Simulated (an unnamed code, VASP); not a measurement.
# Cross-check of SiC (Moissanite 3C) between VASP and the unnamed code

Wanted: the spread between two codes on one cell, functional and k mesh. The cell is taken from a series of runs on this material, whose earlier steps may have relaxed, scaled, displaced or heated it; both programs get it as it stands. Other levels of theory on this material are compared in a session of their own.

Calculated with the unnamed code; plane waves, with VASP 6.6.1 beside it; PBE.

### 1. The starting structure

The structure is cubic, space group F-43m (No. 216). The conventional cell has a = 4.380 Å, b = 4.380 Å, c = 4.380 Å, α = 90.00°, β = 90.00°, γ = 90.00°. Si has 4 C at 1.90 Å nearest. Nearest to C lie 4 Si at 1.90 Å. Farther neighbours are not listed.

Coordinates:

```xyz
2
Lattice="0.0000 2.1899 2.1899 2.1899 0.0000 2.1899 2.1899 2.1899 0.0000" Properties=species:S:1:pos:R:3 pbc="T T T"
Si    0.0000    0.0000    0.0000
C     1.0949    1.0949    1.0949
```

### 2. VASP: dielectric response, PBE

The response to a field tests empty states and converges slowly with the mesh.

Lines of VASP's logs that name or quote its potential files are left out.

Input file INCAR:

```
SYSTEM = SiC
PREC = Accurate
ENCUT = 520
EDIFF = 1E-08
NELM = 120
ISMEAR = 0
SIGMA = 0.01
LREAL = .FALSE.
ALGO = Normal
GGA = PE
NBANDS = 10
LORBIT = 11
LWAVE = .FALSE.
LCHARG = .FALSE.
ISIF = 2
LEPSILON = .TRUE.
LASPH = .TRUE.
GGA_COMPAT = .FALSE.
EFERMI = MIDGAP
KPAR = 2
```

Input file POSCAR:

```
SiC
1.0
    0.0000000000      2.1898721311      2.1898721311
    2.1898721311      0.0000000000      2.1898721311
    2.1898721311      2.1898721311      0.0000000000
Si C
1 1
Direct
    0.0000000000      0.0000000000      0.0000000000
    0.2500000000      0.2500000000      0.2500000000
```

Input file KPOINTS:

```
Automatic mesh
0
Gamma
10 10 10
0 0 0
```

PAW data sets: Si and C (PBE family, release 64).

Started as:

```
$ mpirun -np 2 vasp_std
```

Numbers of over 12 decimals in the logs are rounded to 6 here.

Log:

```text
[banner, memory and clock lines left out]
running    2 mpi-ranks, on    1 nodes
 distrk:  each k-point on    1 cores,    2 groups
 distr:  one band on    1 cores,    1 groups

 POSCAR found type information on POSCAR SiC
 POSCAR found :  2 types and       2 ions
 LDA part: xc-table for (Slater+PW92), standard interpolation
 POSCAR, INCAR and KPOINTS ok, starting setup
 FFT: planning ... GRIDC
 FFT: planning ... GRID_SOFT
 FFT: planning ... GRID
 WAVECAR not read
 entering main loop
       N       E                     dE             d eps       ncg     rms          rms(c)
DAV:   1     0.320968817235E+01    0.32097E+01   -0.40591E+03   964   0.678E+02
DAV:   2    -0.162694574128E+02   -0.19479E+02   -0.18634E+02  1266   0.109E+02
DAV:   3    -0.168721633003E+02   -0.60271E+00   -0.60164E+00  1112   0.171E+01
DAV:   4    -0.168745916809E+02   -0.24284E-02   -0.24282E-02  1078   0.136E+00
DAV:   5    -0.168746033604E+02   -0.11679E-04   -0.11679E-04  1102   0.877E-02    0.866E+00
DAV:   6    -0.151141090921E+02    0.17605E+01   -0.67343E+00   978   0.124E+01    0.381E+00
DAV:   7    -0.150681147481E+02    0.45994E-01   -0.35435E-01  1108   0.370E+00    0.176E+00
DAV:   8    -0.150605764626E+02    0.75383E-02   -0.20230E-02   966   0.102E+00    0.163E-01
DAV:   9    -0.150607201002E+02   -0.14364E-03   -0.14613E-03  1218   0.233E-01    0.112E-01
DAV:  10    -0.150608302542E+02   -0.11015E-03   -0.21786E-04  1022   0.979E-02    0.242E-02
DAV:  11    -0.150608323560E+02   -0.21017E-05   -0.39693E-05  1050   0.347E-02    0.596E-03
DAV:  12    -0.150608327676E+02   -0.41164E-06   -0.16051E-06  1008   0.852E-03    0.994E-04
DAV:  13    -0.150608328048E+02   -0.37156E-07   -0.77518E-08  1052   0.213E-03    0.105E-03
DAV:  14    -0.150608327888E+02    0.15991E-07   -0.63786E-09   702   0.576E-04    0.356E-04
DAV:  15    -0.150608327907E+02   -0.19652E-08   -0.71459E-10   492   0.204E-04
   1 F= -.15060833E+02 E0= -.15060833E+02  d E =0.000000E+00
 Linear response reoptimize wavefunctions to high precision
DAV:   1    -0.150608327913E+02   -0.60152E-09   -0.47380E-11   558   0.566E-05
DAV:   2    -0.150608327913E+02    0.81855E-11   -0.40924E-12   488   0.160E-05
 Linear response G [H, r] |phi>, progress :
  Direction:   1
       N       E                     dE             d eps       ncg     rms
RMM:   1    -0.412472141139E+02   -0.41247E+02   -0.44430E+01  2401   0.441E+01
RMM:   2    -0.324396309551E+02    0.88076E+01   -0.19004E+00  1515   0.113E+01
RMM:   3    -0.324915014192E+02   -0.51870E-01   -0.73794E-03  1559   0.110E+00
RMM:   4    -0.324928308309E+02   -0.13294E-02    0.20008E-03  1624   0.129E-01
RMM:   5    -0.324930352735E+02   -0.20444E-03    0.26683E-04  1624   0.170E-02
RMM:   6    -0.324930592266E+02   -0.23953E-04    0.33562E-05  1698   0.255E-03
RMM:   7    -0.324930616303E+02   -0.24037E-05    0.86605E-06  1600   0.593E-04
RMM:   8    -0.324930602627E+02    0.13676E-05    0.20765E-05  1371   0.315E-04
RMM:   9    -0.324930608302E+02   -0.56746E-06    0.23014E-06  1198   0.284E-04
RMM:  10    -0.324930609195E+02   -0.89354E-07    0.41997E-07  1038   0.283E-04
RMM:  11    -0.324930609316E+02   -0.12110E-07    0.19901E-06   891   0.283E-04
RMM:  12    -0.324930608971E+02    0.34524E-07    0.14286E-05   704   0.280E-04
 Linear response G [H, r] |phi>, progress :
  Direction:   2
       N       E                     dE             d eps       ncg     rms
RMM:   1    -0.386720585628E+02   -0.38672E+02   -0.52558E+01  2397   0.417E+01
RMM:   2    -0.325976308795E+02    0.60744E+01   -0.13674E+00  1503   0.971E+00
RMM:   3    -0.326292978615E+02   -0.31667E-01    0.45672E-03  1555   0.902E-01
RMM:   4    -0.326309397098E+02   -0.16418E-02    0.20119E-03  1620   0.104E-01
RMM:   5    -0.326311357998E+02   -0.19609E-03    0.24261E-04  1632   0.137E-02
RMM:   6    -0.326311585902E+02   -0.22790E-04    0.19058E-05  1698   0.216E-03
RMM:   7    -0.326311610187E+02   -0.24285E-05   -0.46880E-06  1560   0.600E-04
RMM:   8    -0.326311614719E+02   -0.45323E-06   -0.70471E-06  1356   0.381E-04
RMM:   9    -0.326311614375E+02    0.34396E-07   -0.11640E-06  1187   0.357E-04
RMM:  10    -0.326311614766E+02   -0.39047E-07    0.63030E-06  1061   0.358E-04
RMM:  11    -0.326311613437E+02    0.13290E-06    0.13956E-05   883   0.357E-04
 Linear response G [H, r] |phi>, progress :
  Direction:   3
       N       E                     dE             d eps       ncg     rms
RMM:   1    -0.258075356049E+02   -0.25808E+02    0.87462E+01  2277   0.427E+01
RMM:   2    -0.223447054747E+02    0.34628E+01   -0.22531E+00  1494   0.106E+01
RMM:   3    -0.223388794965E+02    0.58260E-02   -0.29591E-02  1527   0.106E+00
RMM:   4    -0.223383694626E+02    0.51003E-03   -0.36619E-04  1615   0.127E-01
RMM:   5    -0.223383670415E+02    0.24211E-05   -0.43623E-06  1605   0.174E-02
RMM:   6    -0.223383672019E+02   -0.16038E-06    0.48525E-06  1639   0.264E-03
RMM:   7    -0.223383672665E+02   -0.64662E-07    0.73732E-06  1514   0.571E-04
RMM:   8    -0.223383672820E+02   -0.15423E-07    0.11033E-06  1349   0.264E-04
RMM:   9    -0.223383672843E+02   -0.23000E-08   -0.17499E-07  1103   0.224E-04
RMM:  10    -0.223383672850E+02   -0.77932E-09   -0.44828E-06   976   0.223E-04
RMM:  11    -0.223383672855E+02   -0.43384E-09   -0.81040E-06   859   0.223E-04
RMM:  12    -0.223383672893E+02   -0.38005E-08   -0.14682E-06   673   0.221E-04
 Linear response to external field (no local field effect), progress :
  Direction:   1
       N       E                     dE             d eps       ncg     rms          rms(c)
RMM:   1    -0.442524310186E+00   -0.44252E+00   -0.18354E+00  2153   0.280E+00
RMM:   2    -0.453675876683E+00   -0.11152E-01   -0.32173E-03  1509   0.404E-01
RMM:   3    -0.453697318301E+00   -0.21442E-04   -0.18641E-05  1530   0.276E-02
RMM:   4    -0.453697475075E+00   -0.15677E-06   -0.15602E-07  1563   0.280E-03
RMM:   5    -0.453697477276E+00   -0.22010E-08   -0.14345E-09  1485   0.299E-04
 change of polarisation eV/A/(eV/A) component  1 :     0.907     0.476     0.081
 dielectric tensor                  component  1 :     8.818     4.103     0.699
 Linear response to external field (no local field effect), progress :
  Direction:   2
       N       E                     dE             d eps       ncg     rms          rms(c)
RMM:   1    -0.432815942707E+00   -0.43282E+00   -0.17806E+00  2145   0.271E+00
RMM:   2    -0.443357343223E+00   -0.10541E-01   -0.31744E-03  1508   0.391E-01
RMM:   3    -0.443378730500E+00   -0.21387E-04   -0.17882E-05  1523   0.269E-02
RMM:   4    -0.443378871772E+00   -0.14127E-06   -0.15325E-07  1552   0.266E-03
RMM:   5    -0.443378873266E+00   -0.14940E-08   -0.11790E-09  1468   0.281E-04
 change of polarisation eV/A/(eV/A) component  2 :     0.476     0.887    -0.074
 dielectric tensor                  component  2 :     4.103     8.640    -0.639
 Linear response to external field (no local field effect), progress :
  Direction:   3
       N       E                     dE             d eps       ncg     rms          rms(c)
RMM:   1    -0.191229720000E+00   -0.19123E+00   -0.65599E-01  2108   0.213E+00
RMM:   2    -0.195297922887E+00   -0.40682E-02   -0.13866E-03  1492   0.289E-01
RMM:   3    -0.195307134016E+00   -0.92111E-05   -0.87281E-06  1513   0.196E-02
RMM:   4    -0.195307186987E+00   -0.52972E-07   -0.10309E-07  1559   0.204E-03
RMM:   5    -0.195307186142E+00    0.84568E-09   -0.30380E-09  1434   0.221E-04
 change of polarisation eV/A/(eV/A) component  3 :     0.081    -0.074     0.391
 dielectric tensor                  component  3 :     0.696    -0.639     4.365
 Linear response to external field, progress :
  Direction:   1
       N       E                     dE             d eps       ncg     rms          rms(c)
RMM:   1    -0.355532059594E+00   -0.35553E+00   -0.14241E+00  7811   0.254E+00
RMM:   2    -0.364110406972E+00   -0.85783E-02   -0.25923E-03  5453   0.361E-01    0.878E-01
RMM:   3    -0.358201106942E+00    0.59093E-02   -0.46651E-03  5509   0.419E-01    0.522E-01
RMM:   4    -0.373962883795E+00   -0.15762E-01   -0.59199E-03  5491   0.485E-01    0.879E-02
RMM:   5    -0.377824898163E+00   -0.38620E-02   -0.16314E-04  5529   0.946E-02    0.126E-02
RMM:   6    -0.378018292219E+00   -0.19339E-03   -0.22588E-06  5763   0.115E-02    0.593E-03
RMM:   7    -0.378151754849E+00   -0.13346E-03   -0.72470E-07  5591   0.688E-03    0.488E-04
RMM:   8    -0.378156836120E+00   -0.50813E-05   -0.76695E-09  5987   0.615E-04    0.193E-04
RMM:   9    -0.378156297518E+00    0.53860E-06   -0.19053E-09  5661   0.333E-04    0.332E-05
RMM:  10    -0.378156556093E+00   -0.25857E-06    0.33488E-10  3768   0.399E-05    0.712E-06
 change of polarisation eV/A/(eV/A) component  1 :     0.701     0.186     0.116
 dielectric tensor                  component  1 :     7.040     1.600     0.995
 Linear response to external field, progress :
  Direction:   2
       N       E                     dE             d eps       ncg     rms          rms(c)
RMM:   1    -0.355531853057E+00   -0.35553E+00   -0.14241E+00  7811   0.254E+00
RMM:   2    -0.364110392526E+00   -0.85785E-02   -0.25920E-03  5451   0.361E-01    0.878E-01
RMM:   3    -0.358200856781E+00    0.59095E-02   -0.46664E-03  5508   0.419E-01    0.522E-01
RMM:   4    -0.373962754224E+00   -0.15762E-01   -0.59209E-03  5489   0.485E-01    0.879E-02
RMM:   5    -0.377824836822E+00   -0.38621E-02   -0.16308E-04  5530   0.946E-02    0.126E-02
RMM:   6    -0.378018286896E+00   -0.19345E-03   -0.22429E-06  5763   0.115E-02    0.593E-03
RMM:   7    -0.378151751337E+00   -0.13346E-03   -0.72440E-07  5590   0.688E-03    0.487E-04
RMM:   8    -0.378156856720E+00   -0.51054E-05   -0.74246E-09  5986   0.615E-04    0.194E-04
RMM:   9    -0.378156319689E+00    0.53703E-06   -0.26735E-09  5658   0.334E-04    0.348E-05
RMM:  10    -0.378156560867E+00   -0.24118E-06   -0.79878E-10  3755   0.385E-05    0.869E-06
 change of polarisation eV/A/(eV/A) component  2 :     0.154     0.701     0.128
 dielectric tensor                  component  2 :     1.325     7.040     1.104
 Linear response to external field, progress :
  Direction:   3
       N       E                     dE             d eps       ncg     rms          rms(c)
RMM:   1    -0.355531879576E+00   -0.35553E+00   -0.14241E+00  7811   0.254E+00
RMM:   2    -0.364110389729E+00   -0.85785E-02   -0.25919E-03  5453   0.361E-01    0.878E-01
RMM:   3    -0.358200934222E+00    0.59095E-02   -0.46655E-03  5509   0.419E-01    0.522E-01
RMM:   4    -0.373962747771E+00   -0.15762E-01   -0.59199E-03  5492   0.485E-01    0.879E-02
RMM:   5    -0.377824846307E+00   -0.38621E-02   -0.16316E-04  5530   0.946E-02    0.126E-02
RMM:   6    -0.378018286276E+00   -0.19344E-03   -0.22637E-06  5763   0.115E-02    0.594E-03
RMM:   7    -0.378151750639E+00   -0.13346E-03   -0.72832E-07  5593   0.688E-03    0.487E-04
RMM:   8    -0.378156850867E+00   -0.51002E-05   -0.78365E-09  5992   0.615E-04    0.194E-04
RMM:   9    -0.378156314238E+00    0.53663E-06   -0.21214E-09  5657   0.334E-04    0.348E-05
RMM:  10    -0.378156555068E+00   -0.24083E-06   -0.12234E-10  3731   0.383E-05    0.878E-06
 change of polarisation eV/A/(eV/A) component  3 :     0.126     0.176     0.701
 dielectric tensor                  component  3 :     1.081     1.515     7.040
 Born effective charges drift removed
```

From OUTCAR (step 2):

```text
ion  position               nearest neighbor table
   1  0.000  0.000  0.000-   2 1.90   2 1.90   2 1.90   2 1.90
   2  0.250  0.250  0.250-   1 1.90   1 1.90   1 1.90   1 1.90

  LATTYP: Found a face centered cubic cell.
 ALAT       =     4.3797442622

 Subroutine GETGRP returns: Found 24 space group operations
 (whereof 24 operations were pure point group operations)

The static configuration has the point symmetry T_d .

 Found     47 irreducible k-points:

   k-points           NKPTS =     47   k-points in BZ     NKDIM =     47   number of bands    NBANDS=     10

   dimension x,y,z NGX =    24 NGY =   24 NGZ =   24
   dimension x,y,z NGXF=    48 NGYF=   48 NGZF=   48

   ENCUT  =  520.0 eV  38.22 Ry    6.18 a.u.   5.76  5.76  5.76*2*pi/ulx,y,z

   NELECT =       8.0000    total number of electrons

 k-points in reciprocal lattice and weights: Automatic mesh
   0.00000000  0.00000000  0.00000000       0.001
   0.10000000  0.00000000  0.00000000       0.008
   0.20000000  0.00000000  0.00000000       0.008
   0.30000000  0.00000000  0.00000000       0.008
   0.40000000  0.00000000  0.00000000       0.008
   0.50000000  0.00000000  0.00000000       0.004
   0.10000000  0.10000000  0.00000000       0.006
   0.20000000  0.10000000  0.00000000       0.024
   0.30000000  0.10000000  0.00000000       0.024
[...]
-0.30000000  0.40000000  0.20000000       0.024
  -0.30000000  0.50000000  0.20000000       0.012

 average (electrostatic) potential at core
       1 -80.5786       2 -44.9942

  Total       -0.0067941     -0.0067941     -0.0067941      0.0000000     -0.0000000      0.0000000
  in kB       -0.5182708     -0.5182708     -0.5182708      0.0000000     -0.0000000      0.0000000
  external PRESSURE =      -0.5182708 kB  Pullay stress =       0.0000000 kB

  energy-cutoff  :      520.00
  volume of cell :       21.00
      direct lattice vectors                 reciprocal lattice vectors
     0.000000000  2.189872131  2.189872131    -0.228323834  0.228323834  0.228323834
     2.189872131  0.000000000  2.189872131     0.228323834 -0.228323834  0.228323834
     2.189872131  2.189872131  0.000000000     0.228323834  0.228323834 -0.228323834

 POSITION                                       TOTAL-FORCE (eV/Angst)
 -----------------------------------------------------------------------------------
      0.00000      0.00000      0.00000        -0.000000     -0.000000     -0.000000
      1.09494      1.09494      1.09494         0.000000      0.000000      0.000000
 -----------------------------------------------------------------------------------
    total drift:                                0.000000      0.000000      0.000000

 MACROSCOPIC STATIC DIELECTRIC TENSOR (including local field effects in DFT)
 ------------------------------------------------------
           7.040172     0.000000    -0.000000
           0.000000     7.040172     0.000000
           0.000000     0.000000     7.040172
 ------------------------------------------------------

 PIEZOELECTRIC TENSOR (including local field effects)  for field in x, y, z        (C/m^2)
          XX          YY          ZZ          XY          YZ          ZX
  --------------------------------------------------------------------------------
  x     0.00000    -0.00000    -0.00000    -0.00000    -0.98254    -0.00000
  y     0.00000     0.00000     0.00000     0.00000    -0.00000    -0.98254
  z    -0.00000    -0.00000     0.00000    -0.98254     0.00000    -0.00000

 BORN EFFECTIVE CHARGES (including local field effects) (in |e|, cummulative output)
 ---------------------------------------------------------------------------------
 ion    1
    1     2.68456     0.00000     0.00000
    2     0.00000     2.68456     0.00000
    3    -0.00000     0.00000     2.68456
 ion    2
    1    -2.68456    -0.00000    -0.00000
    2    -0.00000    -2.68456    -0.00000
    3     0.00000     0.00000    -2.68456
```

(Continued in part 2 of 2.)

[Lines on the potential files, build, host, timing and source positions are cut from VASP's logs without a mark.]

[Logs are printed without paths, hosts, clocks, repeated set-up lines and the standing remarks that a program may print on its own settings, such as how far it seeks lower states.]

[Hosts, paths, dates, database ids (printed as entryN), source tags and the programs' standing remarks are cut or masked in the printed files.]

[VASP runs that did not converge can be left out without a line of their own.]
